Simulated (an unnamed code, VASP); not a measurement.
# HfB: VASP beside the unnamed code

Aim: how closely do two programs agree when they are given the same cell, functional and k mesh? The cell is taken from a series of runs on this material, whose earlier steps may have relaxed, scaled, displaced or heated it; both programs get it as it stands.

Program: the unnamed code. Level of theory: plane waves, with VASP 6.6.1 beside it; PBEsol. Results are calculated unless marked as measured.

## (1) The structure

It takes space group Fm-3m (No. 225, cubic). Conventional cell: a = 4.835 Å, b = 4.835 Å, c = 4.835 Å, α = 90.00°, β = 90.00°, γ = 90.00°. Hf has 6 B at 2.42 Å nearest. B has 6 Hf at 2.42 Å nearest. Farther neighbours are not listed.

## (2) the unnamed code: zone-centre phonons, PBEsol

The unnamed code runs on its default PAW (the set named soft_2) files.

Second derivatives magnify differences that forces hide, and they need a tight electronic threshold.

input.yaml reads:

```yaml
crystal:
  lattice:
    - [0.0, 2.4173374824, 2.4173374824]
    - [2.4173374824, 0.0, 2.4173374824]
    - [2.4173374824, 2.4173374824, 0.0]
  atoms:
    - { symbol: Hf, position: [0.5, 0.5, 0.5] }
    - { symbol: B, position: [0.0, 0.0, 0.0] }
kpoints:
  mp_grid: { grid: [16, 16, 16] }
hamiltonian:
  xc: pbesol
scf:
  occupations: { method: methfessel_paxton, width: 0.15 }
output:
  eigenvalues: true
phonons:
  method: dfpt
  qmesh: [4, 4, 4]
  temperatures: { t_max: 1000, t_step: 50 }
  qpath:
    path:
      - [[0.0, 0.0, 0.0], [0.5, 0.0, 0.5], [0.625, 0.25, 0.625]]
      - [[0.375, 0.375, 0.75], [0.0, 0.0, 0.0], [0.5, 0.5, 0.5], [0.5, 0.25, 0.75], [0.5, 0.0, 0.5]]
    npoints: 10
```

Run with:

```console
$ dft run input.yaml --threads 4 --pin off --max-ram 7168MiB --backend cpu --events-out ev --progress --plain --runs-dir out
```

Numbers of over 12 decimals in the logs are rounded to 6 here.

Log:

```text
Engine: dft, aarch64-unknown-linux-gnu
Pseudopotentials: kind: paw
Pseudopotential: Hf, paw, valence charge 26, recommended cutoff 420 eV (normal), Hf.paw
Pseudopotential: B, paw, valence charge 3, recommended cutoff 420 eV (normal), B.paw
Functional definition: PBEsol
  exchange = pbesol_x
  correlation = pbesol_c
Crystal: 2 atoms, lattice volume = 28.252 Å³
Basis set: ecut = 420 eV, 537 PW (Γ), exchange–correlation on 48×48×48 points (8 copies of the dense FFT grid, shifted against one another)
Bands: 19, of which v1, the nominal top of the filled ones, is band 15 counted from 1 (14 counted from 0)
Symmetry: 48 space group operations
k-points: 145 of 4096
Non-local potential: Hf, projectors of the file, l = 0: 3, l = 1: 2, l = 2: 2, l = 3: 3
Non-local potential: B, projectors of the file, l = 0: 2, l = 1: 2, l = 2: 1
PAW form: soft (Blöchl's): semilocal exchange-correlation on the pseudo side does not see the compensation charge
PAW frozen core: Hf, regenerated for the run's functional, and the local potential with it (the file was generated under x = pbe(κ = 0.804, μ = 0.219515), c = pbe(β = 0.066725))
PAW frozen core: B, regenerated for the run's functional, and the local potential with it (the file was generated under x = pbe(κ = 0.804, μ = 0.219515), c = pbe(β = 0.066725))
PAW one-centre angular grid: Hf, 590 points (default); XC on 64 Gauss nodes
PAW one-centre angular grid: B, 110 points (default); XC on 64 Gauss nodes
Initial density: superposition of atomic densities (neutral atoms: chi_scale 0, normalization atom), corrected by the library's trained network
Initial wavefunctions: pseudopotential atomic-orbital guess
Functional: x = pbesol(κ = 0.804, μ = 0.123457), c = pbesol(β = 0.046)
SCF iter   1: F=—  HF=-15751.554277 eV  |F-HF|=—  |Δ(HF+E_count)|=         —  Δρ=5.40e-3  dr2=1.16e-2  ethr=1.77e-3  ⟨swp⟩=4.0  Hψ=10704  notcnv=0
preconditioner: auto → Kerker (q_TF=auto, 2.740 Å⁻¹)  [metal: Δε(μ)=0.054 eV  Ē_g=17.715 eV  σ=0.150 eV  W_gap=0.29  n_scr=14 (ndim 8)  ℏωp=36.3 eV  f_vac=0.000  D(μ)=0.82/eV (n_scr^D=8)]
SCF iter   2: F=—  HF=-15751.551667 eV  |F-HF|=—  |Δ(HF+E_count)|=   2.61e-3  S|Δr|=    0.00e0  Δρ=2.92e-3  dr2=3.37e-3  ethr=4.00e-5  ⟨swp⟩=1.0  Hψ=3923  notcnv=0
SCF iter   3: F=—  HF=-15751.550681 eV  |F-HF|=—  |Δ(HF+E_count)|=   9.86e-4  S|Δr|=    0.00e0  Δρ=5.67e-4  dr2=1.06e-4  ethr=1.16e-5  ⟨swp⟩=2.0  Hψ=3184  notcnv=0  defer=3
SCF iter   4: F=—  HF=-15751.550656 eV  |F-HF|=—  |Δ(HF+E_count)|=   2.50e-5  S|Δr|=    0.00e0  Δρ=2.98e-4  dr2=2.01e-5  ethr=3.65e-7  ⟨swp⟩=2.0  Hψ=4788  notcnv=0  defer=2
SCF iter   5: F=—  HF=-15751.550635 eV  |F-HF|=—  |Δ(HF+E_count)|=   2.01e-5  S|Δr|=    0.00e0  Δρ=1.06e-4  dr2=2.64e-6  ethr=6.92e-8  ⟨swp⟩=2.0  Hψ=3732  notcnv=0  defer=2
SCF iter   6: F=—  HF=-15751.550635 eV  |F-HF|=—  |Δ(HF+E_count)|=   3.41e-7  S|Δr|=    0.00e0  Δρ=2.77e-5  dr2=1.83e-7  ethr=9.10e-9  ⟨swp⟩=2.0  Hψ=3734  notcnv=0  defer=1
SCF iter   7: F=—  HF=-15751.550635 eV  |F-HF|=—  |Δ(HF+E_count)|=   3.06e-8  S|Δr|=    0.00e0  Δρ=4.98e-6  dr2=5.37e-9  ethr=6.31e-10  ⟨swp⟩=2.2  Hψ=4355  notcnv=0  defer=1
SCF iter   8: F=—  HF=-15751.550635 eV  |F-HF|=—  |Δ(HF+E_count)|=   1.32e-9  S|Δr|=    0.00e0  Δρ=9.91e-7  dr2=1.87e-10  ethr=1.85e-11  ⟨swp⟩=2.0  Hψ=4606  notcnv=0  defer=1
SCF iter   9: F=-15751.550635 eV  HF=-15751.550635 eV  |F-HF|=7.28e-12  |Δ(HF+E_count)|=  5.46e-11  S|Δr|=    0.00e0  Δρ=1.31e-7  dr2=2.32e-12  ethr=1.00e-12  ⟨swp⟩=4.8  Hψ=13859  notcnv=0
SCF 1 converged in 9 iterations: F = -15751.550635 eV  dr2 = 2.32e-12
  greatest PAW one-centre occupation: 0.998 electrons in one spin orbital (limit 2), on the Hf atom at site 0 (counted from 0), in its partial waves of l = 3
phonons: the bands overlap, so this run is a metal and interpolates without the dipole-dipole term. If the crystal is really an insulator or semiconductor, its LO-TO splitting is missing
NSCF: frozen V_eff on 145 k-points
NSCF: frozen V_eff on 349 k-points
DFPT response loops at q = (0, 0, 0) (fractional): preconditioner auto → Kerker (q_TF=auto, 2.740 Å⁻¹) (partly filled bands, converged f_vac=0.000); β = 1.00, the filter's whole step (`scf.mixing.beta` (0.50) is not read by the response loops under this deck's `scf.mixing.preconditioner`; to damp them name `kerker` or `kerker_dos`, under which they read `scf.mixing.beta`, and type it under 1.00, their step now; both keys bind the ground state too); Broyden in place of MSR1
NSCF: frozen V_eff on 4352 k-points
DFPT response loops at q = (0, 0, 0.25) (fractional): mixed as the last ones told, above
NSCF: frozen V_eff on 2196 k-points
DFPT response loops at q = (0, 0, -0.5) (fractional): mixed as the last ones told, above
NSCF: frozen V_eff on 2320 k-points
DFPT response loops at q = (0, 0.25, 0.25) (fractional): mixed as the last ones told, above
NSCF: frozen V_eff on 8192 k-points
DFPT response loops at q = (0, 0.25, -0.5) (fractional): mixed as the last ones told, above
phonons.qmesh, q = [0.0000, 0.2500, -0.5000]: its response loops start from zero, take more passes and end by a threshold: the memory limit or budget leaves too little room for the subspace of the ground state's own states beside the solves, or none could be made (phonons.method)
NSCF: frozen V_eff on 4352 k-points
DFPT response loops at q = (0, 0.25, -0.25) (fractional): mixed as the last ones told, above
NSCF: frozen V_eff on 1242 k-points
DFPT response loops at q = (0, -0.5, -0.5) (fractional): mixed as the last ones told, above
NSCF: frozen V_eff on 2320 k-points
DFPT response loops at q = (0.25, -0.5, -0.25) (fractional): mixed as the last ones told, above
SCF converged after 9 iterations
Stability not checked: this state was not tested for a lower state beside it, because cold or Methfessel-Paxton smearing, or corrected tetrahedra, fill the levels in a way that the test cannot read (fill_not_monotonic; see scf.lower_state_search)
Free energy (F): -15751.550635 eV
Harris-Foulkes:  -15751.550635 eV  (|F-HF|=7.28e-12)
Internal energy: -15751.552130 eV  (E = F + TS)
E sigma→0 (E₀):  -15751.551009 eV
Entropy (-TS):   0.001495 eV (0.748 meV/atom)
Fermi energy:    16.844054 eV
Step filling:    the computed levels leave a gap of 0.0093 eV = 0.1 smearing widths at the electron count; against every level under it full and every level over it empty, smearing changes F+E_penalty+E_count by +0.471 meV and its σ→0 estimate by +0.097 meV
--- Per-component energies (eV) ---
  E_band       = 27.243820
  E_kinetic    = 469.040683
  E_local      = -5378.726036  (includes V_loc(G=0)·N_el)
  E_nonlocal   = -1225.694438
  E_hartree    = 2524.506206
  E_xc         = -329.048441
  E_vxc        = -303.291246  (∫ρ·V_xc dr)
  E_paw        = -6882.690449  (= ΣΔE_a)
  E_vpaw       = 1416.902416  (= ΣTr[D̂ρ^β])
  E_aug_tail   = -0.000003  (compensation charges beyond the density's cutoff)
  E_ewald      = -4930.205454
  E_core_change = 1.265803  (= ΣΔE_core)
  E_smearing   = 0.001495  (= −TS)
  E_closure    = 0.000000  (closes the sum)
  Σ components = -15751.550635   (vs F -15751.550635, Δ=0.00e0)
--- Band table (eV; the first three rows and the last of 145) ---
  k-point 0: bands = [... 11 lower, 7.7357, 18.8332, 18.8332, 18.8332, 20.4981, 20.4981, 20.4981, 20.5125]
  k-point 1: bands = [... 11 lower, 7.8320, 18.4722, 18.7727, 18.7727, 19.6481, 19.6481, 20.6745, 21.6151]
  k-point 2: bands = [... 11 lower, 8.1150, 17.6970, 18.2498, 18.2498, 19.5151, 19.5151, 20.9530, 22.8393]
  k-point 144: bands = [... 11 lower, 11.3871, 15.4710, 15.4710, 15.6174, 21.6970, 21.6970, 23.4776, 23.5738]
--- Phonons (Γ-DFPT): 2 representative perturbations + reference (Σ response iterations 6) ---
  ASR residual: 1.672e-5 → 0.000e0 eV/Å²; symmetrization residual: 5.591e-8 eV/Å²
  ASR residual per site (eV/Å²): 9.42e-6 1.67e-5
  Γ frequencies (cm⁻¹): 0.00 0.00 0.00 448.19 448.19 448.19
--- Phonons (arbitrary-q DFPT): 8 irreducible q on the 4×4×4 mesh ---
  q = [0.0000, 0.0000, 0.0000] (star 1, of the zone-centre solve; hermiticity 1.49e-8, symmetrization 2.73e-12): -0.00 0.00 0.00 448.19 448.19 448.19
  q = [0.0000, 0.0000, 0.2500] (star 8, 2 solved perturbations on 2176 of 4096 k-point pairs; hermiticity 1.86e-8, symmetrization 8.15e-13): 95.64 95.64 123.53 461.43 461.43 490.37
  q = [0.0000, 0.0000, -0.5000] (star 4, 2 solved perturbations on 1098 of 4096 k-point pairs; hermiticity 2.23e-8, symmetrization 1.12e-8): 137.44 140.90 140.90 443.62 443.62 483.94
  q = [0.0000, 0.2500, 0.2500] (star 6, 4 solved perturbations in 3616 linear systems a pass and spin channel, the states on 1160 of 4096 k-point pairs; hermiticity 1.69e-8, symmetrization 4.50e-13): 73.61 73.61 141.34 473.19 479.66 479.66
  q = [0.0000, 0.2500, -0.5000] (star 24, 4 solved perturbations in 12544 linear systems a pass and spin channel, the states on 4096 of 4096 k-point pairs; hermiticity 1.16e-7, symmetrization 1.00e-13): 125.60 132.62 149.61 464.44 475.74 522.95
  q = [0.0000, 0.2500, -0.2500] (star 12, 4 solved perturbations in 6672 linear systems a pass and spin channel, the states on 2176 of 4096 k-point pairs; hermiticity 3.21e-8, symmetrization 8.58e-13): 108.83 137.13 140.71 433.66 475.43 497.05
  q = [0.0000, -0.5000, -0.5000] (star 3, 4 solved perturbations in 1940 linear systems a pass and spin channel, the states on 621 of 4096 k-point pairs; hermiticity 5.94e-8, symmetrization 5.04e-9): 118.57 118.57 154.07 469.46 469.46 554.14
  q = [0.2500, -0.5000, -0.2500] (star 6, 4 solved perturbations in 3498 linear systems a pass and spin channel, the states on 1160 of 4096 k-point pairs; hermiticity 5.34e-8, symmetrization 4.96e-9): 136.56 136.56 138.19 438.02 504.48 504.48
  sum rule: each row above includes the acoustic sum rule's correction from the zone centre's row sums; it moved no ω² by more than (0.65 cm⁻¹)²
  mesh force constants: q→R imaginary residual 3.19e-18; ASR residual 1.672e-5 → 0.000e0 eV/Å²; symmetrization residual 5.329e-15 eV/Å²
  interpolated dispersion: 62 rows × 6 modes
  density of states and harmonic sums: on the 24×24×24 q-mesh, interpolated from the force constants of a 4×4×4 supercell (no non-analytic term)
  largest difference from the sums on the solved wave vectors: F 1.25e-2 eV, S 1.65e-5 and C_V 4.02e-6 eV/K
  zero-point energy: 0.112326 eV/cell   skipped modes (ω ≤ 0): 3   left out of the sums: 3.62e-5 of the cell's modes: C_V's classical limit lies that fraction below 3 k_B per atom; for a crystal, a wire or a layer, F and S can be off by more, and a phonons.interpolated_qmesh denser along its periods is the remedy for the sampling
```

The job ended after 23 min (4 threads of Arm Neoverse N1, shared host).

(Part 1 of 2 ends here.)

[Lines on the potential files, build, host, timing and source positions are cut from VASP's logs without a mark.]

[Logs are printed without paths, hosts, clocks, repeated set-up lines and the standing remarks that a program may print on its own settings, such as how far it seeks lower states.]

[Hosts, paths, dates, database ids (printed as entryN), source tags and the programs' standing remarks are cut or masked in the printed files.]

[VASP runs that did not converge can be left out without a line of their own.]
